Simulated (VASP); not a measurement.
**SmCo5: single point with PBE**

SmCo5:

```xyz
6
Lattice="5.0020 0.0000 0.0000 -2.5010 4.3319 0.0000 0.0000 0.0000 3.9640" Properties=species:S:1:pos:R:3 pbc="T T T"
Sm    0.0000    0.0000    0.0000
Co   -1.2505    2.1659    1.9820
Co    1.2505    2.1659    1.9820
Co    2.5010    0.0000    1.9820
Co    2.5010    1.4440    0.0000
Co    0.0000    2.8879    0.0000
```

| Property | Result |
| --- | --- |
| Program | VASP 6.6.1 |
| Task | single point |
| Functional | PBE |
| Potentials or basis | VASP PAW PBE potentials, release 64 (Sm, Co) |
| Cutoff | 520 eV |
| k mesh | 6 × 6 × 7 |
| Occupations | gaussian, width 0.014 eV |
| Spin | collinear spin, ferromagnetic start |
| Starting moments | [5.0, 2.0, 2.0, 2.0, 2.0, 2.0] μB |
| Further INCAR settings | ALGO = Normal; EDIFF = 1e-07 |

* Pressure: -1.0 GPa
* Band gap on the k mesh: none (metal or under the smearing width)
* Net moment: 13.05 μB per cell
* Site moments: Sm +5.11; Co +1.58, +1.59 μB
* Valence electrons inside the program's atomic spheres: Sm 13.60; Co 8.18, 8.19

Stress tensor (GPa, compression positive):
```
-0.49  0.00  0.00
 0.00 -0.49  0.00
 0.00  0.00 -2.02
```

Levels at points of the mesh, in eV from the Fermi level:
Spin up:
| k point | band 35 | band 36 | band 37 | band 38 | band 39 | band 40 |
| --- | --- | --- | --- | --- | --- | --- |
| (0.00, 0.00, 0.00) | -0.13 | -0.13 | -0.02 | 1.14 | 1.14 | 1.15 |
| (0.50, 0.00, 0.00) | -0.27 | -0.05 | 0.02 | 0.05 | 0.14 | 1.45 |
Spin down:
```
           k point  band 22  band 23  band 24  band 25  band 26  band 27
(0.00, 0.00, 0.00)    -0.22     0.06     0.06     0.19     0.19     0.25
(0.50, 0.00, 0.00)    -0.19     0.00     0.01     0.02     0.05     0.06
```

Run time: 16 min on 1 thread of Intel(R) Xeon(R) 6975P-C (Granite Rapids), with other jobs on the host, peak memory 0.37 GiB.

Caveat: the magnetic or orbital state may not be the lowest; spin-orbit coupling is left out, which moves the levels of the heavy elements; without U or exact exchange the f levels are misplaced, which can shift volumes. The state reached can hang on the start; a lower one may exist.
